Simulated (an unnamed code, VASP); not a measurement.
# Cross-check of Li30Al32Si24O111 (glassy 44SiO2-29Al2O3-27Li2O (mol %)) between VASP and the unnamed code

Aim: how closely do two programs agree when they are given the same cell, functional and k mesh? The cell is taken from a series of runs on this material, whose earlier steps may have relaxed, scaled, displaced or heated it; both programs get it as it stands.

Main program and level: unnamed code; plane waves, with VASP 6.6.1 beside it; PBE.

## Step 1: Starting point

The cell holds 197 atoms: 24 Si, 32 Al, 30 Li and 111 O. Its edges and angles: a = 13.020 Å, b = 13.020 Å, c = 13.020 Å, α = 90.0°, β = 90.0°, γ = 90.0°. As first built, before any earlier steps moved the atoms or strained the cell (in the runner's words): 197 atoms (24 Si, 32 Al, 30 Li, 111 O) placed at random at 2.58 g/cm^3, melted at 4000 K for 10 ps at fixed volume with the Morse and Coulomb pair potential with partial charges (Pedone, Malavasi, Menziani, Cormack and Segre, J. Phys. Chem. B 110, 11780 (2006)). Quenched from 4000 K to 300 K at 200 K/ps and fixed volume, held 10 ps at zero pressure, then minimised at fixed cell.

## Step 2: unnamed code: single point, PBE

The unnamed code runs on its default PAW (the set named soft_2) files.

With cell and atoms fixed, the geometry can't cause a difference; cores, projectors, grids and the points listed under the comparison can.

Input file input.yaml:

```yaml
crystal:
  lattice:
    - [13.0201, 0.0, 0.0]
    - [0.0, 13.0201, 0.0]
    - [0.0, 0.0, 13.0201]
  atoms:
    - { symbol: Si, position: [0.20248, 0.03812, 0.63841] }
    - { symbol: Si, position: [0.03815, 0.64987, 0.13489] }
    - { symbol: Si, position: [0.85801, 0.47809, 0.61712] }
    - { symbol: Si, position: [0.20277, 0.58979, 0.29763] }
    - { symbol: Si, position: [0.84613, 0.52968, 0.18685] }
    - { symbol: Si, position: [0.05885, 0.26675, 0.80739] }
    - { symbol: Si, position: [0.35786, 0.394, 0.06581] }
    - { symbol: Si, position: [0.48188, 0.8126, 0.39502] }
    - { symbol: Si, position: [0.86946, 0.32559, 0.2804] }
    - { symbol: Si, position: [0.8994, 0.92398, 0.39991] }
    - { symbol: Si, position: [0.20911, 0.6934, 0.49428] }
    - { symbol: Si, position: [0.44056, 0.73718, 0.78525] }
    - { symbol: Si, position: [0.84962, 0.00016, 0.00305] }
    - { symbol: Si, position: [0.41462, 0.04984, 0.5451] }
    - { symbol: Si, position: [0.68789, 0.25474, 0.43986] }
    - { symbol: Si, position: [0.94802, 0.39839, 0.95886] }
    - { symbol: Si, position: [0.99956, 0.29856, 0.58753] }
    - { symbol: Si, position: [0.15422, 0.98406, 0.27776] }
    - { symbol: Si, position: [0.11949, 0.89821, 0.48634] }
    - { symbol: Si, position: [0.28377, 0.28011, 0.87905] }
    - { symbol: Si, position: [0.98212, 0.64302, 0.52099] }
    - { symbol: Si, position: [0.33456, 0.81109, 0.98249] }
    - { symbol: Si, position: [0.4681, 0.99939, 0.94911] }
    - { symbol: Si, position: [0.7254, 0.88829, 0.81635] }
    - { symbol: Al, position: [0.82554, 0.20661, 0.64473] }
    - { symbol: Al, position: [0.67607, 0.63805, 0.58329] }
    - { symbol: Al, position: [0.21519, 0.13579, 0.06502] }
    - { symbol: Al, position: [0.15923, 0.66991, 0.91324] }
    - { symbol: Al, position: [0.40973, 0.47884, 0.32422] }
    - { symbol: Al, position: [0.76967, 0.03934, 0.55477] }
[... 161 atom lines left out ...]
    - { symbol: O, position: [0.81572, 0.83734, 0.42847] }
    - { symbol: O, position: [0.01416, 0.4958, 0.91474] }
    - { symbol: O, position: [0.54753, 0.67847, 0.77398] }
    - { symbol: O, position: [0.15722, 0.03192, 0.99063] }
    - { symbol: O, position: [0.25886, 0.37708, 0.1414] }
    - { symbol: O, position: [0.33891, 0.26755, 0.76824] }
kpoints:
  mp_grid: { grid: [1, 1, 1] }
hamiltonian:
  xc: pbe
scf:
  occupations: { method: fixed }
output:
  forces: true
  stress: true
  populations: true
  dos:
    method: { smearing: { sigma: 0.1 } }
    de: 0.1
    projected: { site_lists: { Al: [Al], Li: [Li], O: [O], Si: [Si] } }
  eigenvalues: true
  write_density: true
  write_potential: true
  volumetric_format: npy
  elf: true
```

Started as:

```
> dft run input.yaml --threads 4 --pin off --max-ram 8192MiB --backend cpu --events-out ev --progress --plain --runs-dir out
```

Numbers of over 12 decimals in the logs are rounded to 6 here.

The log of the run:

```text
Engine: dft, aarch64-unknown-linux-gnu
Pseudopotentials: kind: paw
Pseudopotential: Si, paw, valence charge 4, recommended cutoff 420 eV (normal), Si.paw
Pseudopotential: Al, paw, valence charge 3, recommended cutoff 420 eV (normal), Al.paw
Pseudopotential: Li, paw, valence charge 3, recommended cutoff 420 eV (normal), Li.paw
Pseudopotential: O, paw, valence charge 6, recommended cutoff 420 eV (normal), O.paw
Functional definition: PBE
  parameter kappa = 0.804
  parameter beta = 0.066725
  exchange = pbe_x(kappa = kappa, mu = beta*pi^2/3)
  correlation = pbe_c(beta = beta)
Crystal: 197 atoms, lattice volume = 2207.206 Å³
Basis set: ecut = 420 eV, 43147 PW (Γ), exchange–correlation on 180×180×180 points (8 copies of the dense FFT grid, shifted against one another)
Bands: 671, of which v1, the nominal top of the filled ones, is band 474 counted from 1 (473 counted from 0)
Symmetry: 1 space group operations
Space group: P1 (ITA 1), of the structure as read, at distance tolerance 1.3e-4 Å
k-points: 1
Non-local potential: Si, projectors of the file, l = 0: 2, l = 1: 2, l = 2: 2
Non-local potential: Al, projectors of the file, l = 0: 2, l = 1: 2, l = 2: 1
Non-local potential: Li, projectors of the file, l = 0: 3, l = 1: 2, l = 2: 1
Non-local potential: O, projectors of the file, l = 0: 2, l = 1: 2, l = 2: 1
PAW form: soft (Blöchl's): semilocal exchange-correlation on the pseudo side does not see the compensation charge
PAW one-centre angular grid: Si, 110 points (default); XC on 64 Gauss nodes
PAW one-centre angular grid: Al, 110 points (default); XC on 64 Gauss nodes
PAW one-centre angular grid: Li, 110 points (default); XC on 64 Gauss nodes
PAW one-centre angular grid: O, 110 points (default); XC on 64 Gauss nodes
Initial density: superposition of atomic densities (neutral atoms: chi_scale 0, normalization atom), corrected by the library's trained network
Initial wavefunctions: pseudopotential atomic-orbital guess
Functional: x = pbe(κ = 0.804, μ = 0.219515), c = pbe(β = 0.066725)
SCF iter   1: F=—  HF=-101829.600093 eV  |F-HF|=—  |Δ(HF+E_count)|=         —  Δρ=2.00e-3  dr2=1.17e-1  ethr=1.77e-3  ⟨swp⟩=5.0  Hψ=2397  notcnv=0  defer=193
preconditioner: auto → Resta (q_TF=auto, 2.370 Å⁻¹)  ε∞=3.2  [insulator: Δε(μ)=3.958 eV  Ē_g=15.799 eV  n_scr=484 (ndim 8)  ℏωp=23.6 eV  f_vac=0.069  ε∞_Penn≈3.2]
SCF iter   2: F=—  HF=-101829.602138 eV  |F-HF|=—  |Δ(HF+E_count)|=   2.05e-3  Δρ=1.10e-3  dr2=3.02e-2  ethr=1.23e-5  ⟨swp⟩=2.0  Hψ=1111  notcnv=0  defer=195
SCF iter   3: F=—  HF=-101829.606297 eV  |F-HF|=—  |Δ(HF+E_count)|=   4.16e-3  Δρ=4.84e-4  dr2=7.97e-3  ethr=3.18e-6  ⟨swp⟩=3.0  Hψ=821  notcnv=0  defer=195
SCF iter   4: F=—  HF=-101829.606722 eV  |F-HF|=—  |Δ(HF+E_count)|=   4.24e-4  Δρ=1.44e-4  dr2=5.39e-4  ethr=8.41e-7  ⟨swp⟩=3.0  Hψ=819  notcnv=0  defer=195
SCF iter   5: F=—  HF=-101829.606787 eV  |F-HF|=—  |Δ(HF+E_count)|=   6.50e-5  Δρ=8.27e-5  dr2=1.35e-4  ethr=5.69e-8  ⟨swp⟩=2.0  Hψ=869  notcnv=0  defer=195
SCF iter   6: F=—  HF=-101829.606827 eV  |F-HF|=—  |Δ(HF+E_count)|=   4.02e-5  Δρ=3.68e-5  dr2=2.61e-5  ethr=1.42e-8  ⟨swp⟩=2.0  Hψ=869  notcnv=0  defer=192
SCF iter   7: F=—  HF=-101829.606852 eV  |F-HF|=—  |Δ(HF+E_count)|=   2.47e-5  Δρ=1.12e-5  dr2=2.37e-6  ethr=2.76e-9  ⟨swp⟩=2.0  Hψ=1145  notcnv=0  defer=190
SCF iter   8: F=—  HF=-101829.606853 eV  |F-HF|=—  |Δ(HF+E_count)|=   1.84e-6  Δρ=7.20e-6  dr2=9.29e-7  ethr=2.50e-10  ⟨swp⟩=2.0  Hψ=925  notcnv=0  defer=190
SCF iter   9: F=-101829.606853 eV  HF=-101829.606853 eV  |F-HF|=1.32e-8  |Δ(HF+E_count)|=   1.70e-8  Δρ=1.63e-6  dr2=5.03e-8  ethr=1.05e-11  ⟨swp⟩=21.0  Hψ=6277  notcnv=0
SCF 1 converged in 9 iterations: F = -101829.606853 eV  dr2 = 5.03e-8
  greatest PAW one-centre occupation: 1.000 electrons in one spin orbital (limit 2), on the Li atom at site 64 (counted from 0), in its partial waves of l = 0
SCF converged after 9 iterations
Free energy (F): -101829.606853 eV
Harris-Foulkes:  -101829.606853 eV  (|F-HF|=1.32e-8)
Internal energy: -101829.606853 eV  (E = F + TS)
E sigma→0 (E₀):  -101829.606853 eV
Fermi energy:    4.048239 eV
--- Per-component energies (eV) ---
  E_band       = -4855.802776
  E_kinetic    = 22345.179369
  E_local      = -54416.115341  (includes V_loc(G=0)·N_el)
  E_nonlocal   = 5223.530470
  E_hartree    = 19847.827975
  E_xc         = -11241.435034
  E_vxc        = -13089.921102  (∫ρ·V_xc dr)
  E_paw        = -45520.826663  (= ΣΔE_a)
  E_vpaw       = -4614.391945  (= ΣTr[D̂ρ^β])
  E_aug_tail   = 0.280400  (compensation charges beyond the density's cutoff)
  E_ewald      = -38068.048028
  E_smearing   = -0.000000  (= −TS)
  E_closure    = 0.000000  (closes the sum)
  Σ components = -101829.606853   (vs F -101829.606853, Δ=0.00e0)
--- Forces (eV/Å), atoms counted from 1 ---
  atom   1  Si    -0.02107587    -0.02218048    -0.01591314
[...]
--- Löwdin populations: 197 sites ---
  site symbol       q [e]
     0     Si      2.3311
     1     Si      2.2723
     2     Si      2.2965
     3     Si      2.2895
     4     Si      2.2920
     5     Si      2.2881
     6     Si      2.3018
     7     Si      2.3511
     8     Si      2.2900
     9     Si      2.2798
    10     Si      2.3071
    11     Si      2.3267
    12     Si      2.3837
    13     Si      2.3211
    14     Si      2.2896
    15     Si      2.3749
    16     Si      2.2813
    17     Si      2.3357
    18     Si      2.2649
    19     Si      2.2907
    20     Si      2.2918
    21     Si      2.3761
    22     Si      2.3808
    23     Si      2.2971
[...]
189      O      6.9320
   190      O      6.7679
   191      O      6.7904
   192      O      6.8695
   193      O      6.8251
   194      O      6.9723
   195      O      6.8688
   196      O      6.8267
  spilling = 0.010694 (of n_electrons = 948.000000)
```

Elapsed: 86 s, on 4 threads of Arm Neoverse V1, shared host; peak memory 3.7 GiB.

Reading the cycles: dr2 is the Hartree energy of the density residual (eV), the measure of convergence; HF is the Harris–Foulkes estimate of the energy, which meets the free energy F at convergence.

## Step 3: VASP: single point, PBE

The same cell, functional and mesh now go to VASP, with its own data sets.

Lines of VASP's logs that name or quote its potential files are left out.

Input file INCAR:

```
SYSTEM = Li30Al32Si24O111
PREC = Accurate
ENCUT = 750
EDIFF = 1E-06
NELM = 120
ISMEAR = 0
SIGMA = 0.01
LREAL = Auto
ALGO = Normal
GGA = PE
NBANDS = 611
LORBIT = 11
LWAVE = .FALSE.
LCHARG = .FALSE.
ISIF = 2
LASPH = .TRUE.
GGA_COMPAT = .FALSE.
EFERMI = MIDGAP
```

Input file POSCAR:

```
Li30Al32Si24O111
1.0
   13.0201000000      0.0000000000      0.0000000000
    0.0000000000     13.0201000000      0.0000000000
    0.0000000000      0.0000000000     13.0201000000
Si Al Li O
24 32 30 111
Direct
    0.2024800000      0.0381200000      0.6384100000
    0.0381500000      0.6498700000      0.1348900000
    0.8580100000      0.4780900000      0.6171200000
    0.2027700000      0.5897900000      0.2976300000
    0.8461300000      0.5296800000      0.1868500000
    0.0588500000      0.2667500000      0.8073900000
    0.3578600000      0.3940000000      0.0658100000
    0.4818800000      0.8126000000      0.3950200000
    0.8694600000      0.3255900000      0.2804000000
    0.8994000000      0.9239800000      0.3999100000
    0.2091100000      0.6934000000      0.4942800000
    0.4405600000      0.7371800000      0.7852500000
    0.8496200000      0.0001600000      0.0030500000
    0.4146200000      0.0498400000      0.5451000000
    0.6878900000      0.2547400000      0.4398600000
    0.9480200000      0.3983900000      0.9588600000
    0.9995600000      0.2985600000      0.5875300000
    0.1542200000      0.9840600000      0.2777600000
    0.1194900000      0.8982100000      0.4863400000
    0.2837700000      0.2801100000      0.8790500000
    0.9821200000      0.6430200000      0.5209900000
    0.3345600000      0.8110900000      0.9824900000
    0.4681000000      0.9993900000      0.9491100000
    0.7254000000      0.8882900000      0.8163500000
    0.8255400000      0.2066100000      0.6447300000
    0.6760700000      0.6380500000      0.5832900000
    0.2151900000      0.1357900000      0.0650200000
    0.1592300000      0.6699100000      0.9132400000
    0.4097300000      0.4788400000      0.3242200000
    0.7696700000      0.0393400000      0.5547700000
[... 161 atom lines left out ...]
    0.8157200000      0.8373400000      0.4284700000
    0.0141600000      0.4958000000      0.9147400000
    0.5475300000      0.6784700000      0.7739800000
    0.1572200000      0.0319200000      0.9906300000
    0.2588600000      0.3770800000      0.1414000000
    0.3389100000      0.2675500000      0.7682400000
```

Input file KPOINTS:

```
Automatic mesh
0
Gamma
1 1 1
0 0 0
```

Potentials, in the order of the species: Si, Al, Li_sv and O (PBE family, release 64).

Started as:

```
> export OMP_NUM_THREADS=3
> mpirun -np 1 vasp_gam
```

The log of the run:

```text
[banner, memory and clock lines left out]
running    1 mpi-ranks, on    1 nodes
[...]
Offloading initialized ...    1 GPUs detected
[...]
LDA part: xc-table for (Slater+PW92), standard interpolation
 POSCAR, INCAR and KPOINTS ok, starting setup
[...]
entering main loop
       N       E                     dE             d eps       ncg     rms          rms(c)
DAV:   1     0.117503554683E+05    0.11750E+05   -0.65432E+05  1222   0.213E+03
DAV:   2    -0.345819599326E+03   -0.12096E+05   -0.11488E+05  1486   0.485E+02
DAV:   3    -0.149032541950E+04   -0.11445E+04   -0.11353E+04  1425   0.158E+02
DAV:   4    -0.156358335195E+04   -0.73258E+02   -0.72884E+02  1868   0.307E+01
[...]
DAV:  18    -0.138048745731E+04    0.52828E-05   -0.30974E-04  1476   0.297E-02    0.211E-02
DAV:  19    -0.138048745912E+04   -0.18117E-05   -0.44264E-05  1484   0.941E-03    0.129E-02
DAV:  20    -0.138048745812E+04    0.99928E-06   -0.91208E-06  1460   0.503E-03
   1 F= -.13804875E+04 E0= -.13804875E+04  d E =0.000000E+00
```

From OUTCAR (step 3):

```text
  Total       17.6970857     49.9403415      8.6223476      8.7540290     -2.1357686     -5.9434693
  in kB       12.8460431     36.2509282      6.2588299      6.3544154     -1.5503217     -4.3142733
[...]
6.14536     12.24801      2.49322        -0.020242      0.012614     -0.007874
     12.38615     10.53443     11.96886        -0.031044     -0.011416     -0.002807
      0.04596      1.09382      6.70939         0.012180     -0.026622     -0.006736
      3.86332     10.78728      3.01559        -0.019512      0.000104     -0.011550
      1.50525      4.59271      1.71462        -0.030808     -0.001377     -0.002185
     12.63054      2.71560      0.76402        -0.005745     -0.009357      0.008437
      4.00277      7.99734      1.57322        -0.005167      0.009739     -0.002094
      2.72641      4.61875      8.88166        -0.002416     -0.013716      0.001442
      6.30433      3.73755      5.35308         0.003370     -0.004669      0.002731
      8.42622     12.41896      0.81844         0.002766      0.010325     -0.008808
      4.81835     12.54435      9.61027        -0.005483     -0.001627     -0.005833
      2.39179      7.88549      8.90887         0.021372      0.012063     -0.008346
     10.18250      1.47257     10.66789         0.008984     -0.002495      0.006905
[...]
-----------------------------------------------------------------------------------
    total drift:                                0.018995      0.014014     -0.089172

  FREE ENERGIE OF THE ION-ELECTRON SYSTEM (eV)
  ---------------------------------------------------
  free  energy   TOTEN  =     -1380.4874581229 eV

  energy  without entropy=    -1380.4874581229  energy(sigma->0) =    -1380.48745812

[... 2 further parts left out ...]
[key lines of the parts left out:]
E-fermi :   4.6514
```

The run ends at a pressure of 1.85 GPa, with forces up to 0.077 eV/Å.

## Step 4: Differences

Known differences besides the potentials themselves: fixed occupations in the unnamed code, narrow Gaussian smearing in VASP; the cutoff is 420 eV in the unnamed code and 750 eV in VASP (PREC = Accurate, projectors in real space). Total energies have different zeros and are not compared.

Both answers:

```
              quantity  unnamed  VASP  difference
        pressure (GPa)    1.97   1.85       +0.12
gap on the k mesh (eV)   3.925  3.922      +0.003
```

Forces on 9 of the 197 atoms, those with the largest forces and the largest differences (eV/Å; atoms numbered as in POSCAR):

```
atom         unnamed x, y, z            VASP x, y, z
 Si1  -0.021, -0.022, -0.016  -0.056, -0.048, -0.021
 Si9   0.003, -0.003, -0.002  -0.067, -0.033, -0.007
Si16    -0.020, 0.020, 0.008   -0.069, 0.007, -0.024
Si23    0.012, -0.012, 0.006    -0.046, 0.027, 0.024
O115    -0.002, 0.000, 0.003    -0.049, 0.025, 0.046
O116    0.004, -0.002, 0.004   -0.039, 0.017, -0.051
O119   -0.001, -0.002, 0.009    -0.020, 0.041, 0.053
O122    0.000, -0.025, 0.000   -0.042, -0.060, 0.018
O160   -0.002, 0.016, -0.007    0.022, 0.059, -0.034
```

The forces differ by 20 meV/Å r.m.s., where the r.m.s. force is 0.007 eV/Å in the unnamed code and 0.022 eV/Å in VASP: the atoms lie near their places of rest in the unnamed code, so a percentage would say little (all taken over all components). A gap on the mesh is an upper bound, since the band edges may lie between its points.

## Step 5: What came out

| Item | Value |
| --- | --- |
| r.m.s. force difference (single point, PBE) | 20 meV/Å |

What this shows: The r.m.s. force difference is 20 meV/Å (single point, PBE), beyond the 12 meV/Å picked in this series as the mark of a large difference. What causes the difference of the single point, PBE pair stays open here. Such differences can come from data sets, numerical settings and the points named under the comparisons, not from the functional's error against experiment.

[Lines on the potential files, build, host, timing and source positions are cut from VASP's logs without a mark.]

[Logs are printed without paths, hosts, clocks, repeated set-up lines and the standing remarks that a program may print on its own settings, such as how far it seeks lower states.]

[Hosts, paths, dates, database ids (printed as entryN), source tags and the programs' standing remarks are cut or masked in the printed files.]

[VASP runs that did not converge can be left out without a line of their own.]
